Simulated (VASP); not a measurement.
## KCeS2: energy above the fitted minimum against volume, fitted and tested on a withheld row

System: KCeS2, 1 K, 1 Ce and 2 S in the cell, space group R-3m. From the study “A VASP study of KCeS2 (PBEsol + U): structure first, properties next”.

Method: Birch-Murnaghan fit, PBEsol, DFT+U (Ce f 6 eV); plane waves and PAW (VASP 6.6.1). Spin-orbit coupling is left out, and with elements this heavy it would split and shift bands near the edges, and it can change the kind of a small gap. Only the typed magnetic starts were tried, so the magnetic ground state may differ and with it the other results. Only ferromagnetic starts were used, while the crystal orders antiferromagnetically, so what depends on the order belongs to another state. No search among competing phases was made, and a listed structure need not be the one stable at ambient conditions. All values are for a static lattice at zero temperature.

Computed values, one withheld:

| volume (Å³/atom) | energy above the fitted minimum (eV/atom) |
| --- | --- |
| 26.717 | 0.00918 |
| 27.274 | 0.00252 |
| 27.83 | ? |
| 28.387 | 0.00131 |
| 28.944 | 0.00599 |
| 29.5 | 0.01371 |

Fit the rows given and predict the energy above the fitted minimum at volume = 27.83 Å³/atom.

**Law.** Energy against volume follows the Birch–Murnaghan form, which is a polynomial in the Eulerian strain: second order (which fixes B′ at 4), a parabola in t = (V/28.387)^(−2/3) − 1. In symbols, E = c0 + c1 t + c2 t², with energy above the fitted minimum in eV/atom.

**Fit.** Least squares on 5 rows gives c0 = 0.0013094, c1 = -0.231231 and c2 = 10.2281.

| volume (Å³/atom) | t | computed | fit | computed − fit |
| --- | --- | --- | --- | --- |
| 26.717 | 0.041249 | 0.00918 | 0.009174 | 0.000006 |
| 27.274 | 0.027024 | 0.00252 | 0.002530 | -0.000010 |
| 28.387 | 0 | 0.00131 | 0.001309 | 0.000001 |
| 28.944 | -0.012871 | 0.00599 | 0.005980 | 0.000010 |
| 29.5 | -0.025313 | 0.01371 | 0.013716 | -0.000006 |

The slope vanishes at t = 0.0113, so the minimum lies at V = 28.387 × (1 + t)^(−3/2) = 27.91 Å³/atom. There B = V d²E/dV² = (4/9)(1 + t)² (d²E/dt²) / V = 53.4 GPa.

**Prediction.** At volume = 27.83 Å³/atom, t = 0.013299, so the law predicts 0.000043 eV/atom. The computed value is 0.00004 eV/atom, within one unit of its last digit of the prediction. The row lies between fitted rows, so this is an interpolation. The miss is of the size of the rounding of the printed values.

[Hosts, paths, dates, database ids (printed as entryN), source tags and the programs' standing remarks are cut or masked in the printed files.]

[A measured line is paired with the nearest computed mode of its activity, which favours agreement.]

[In band tables of VASP the shares of atoms and orbitals are scaled to a sum of 1 inside the atoms' spheres.]
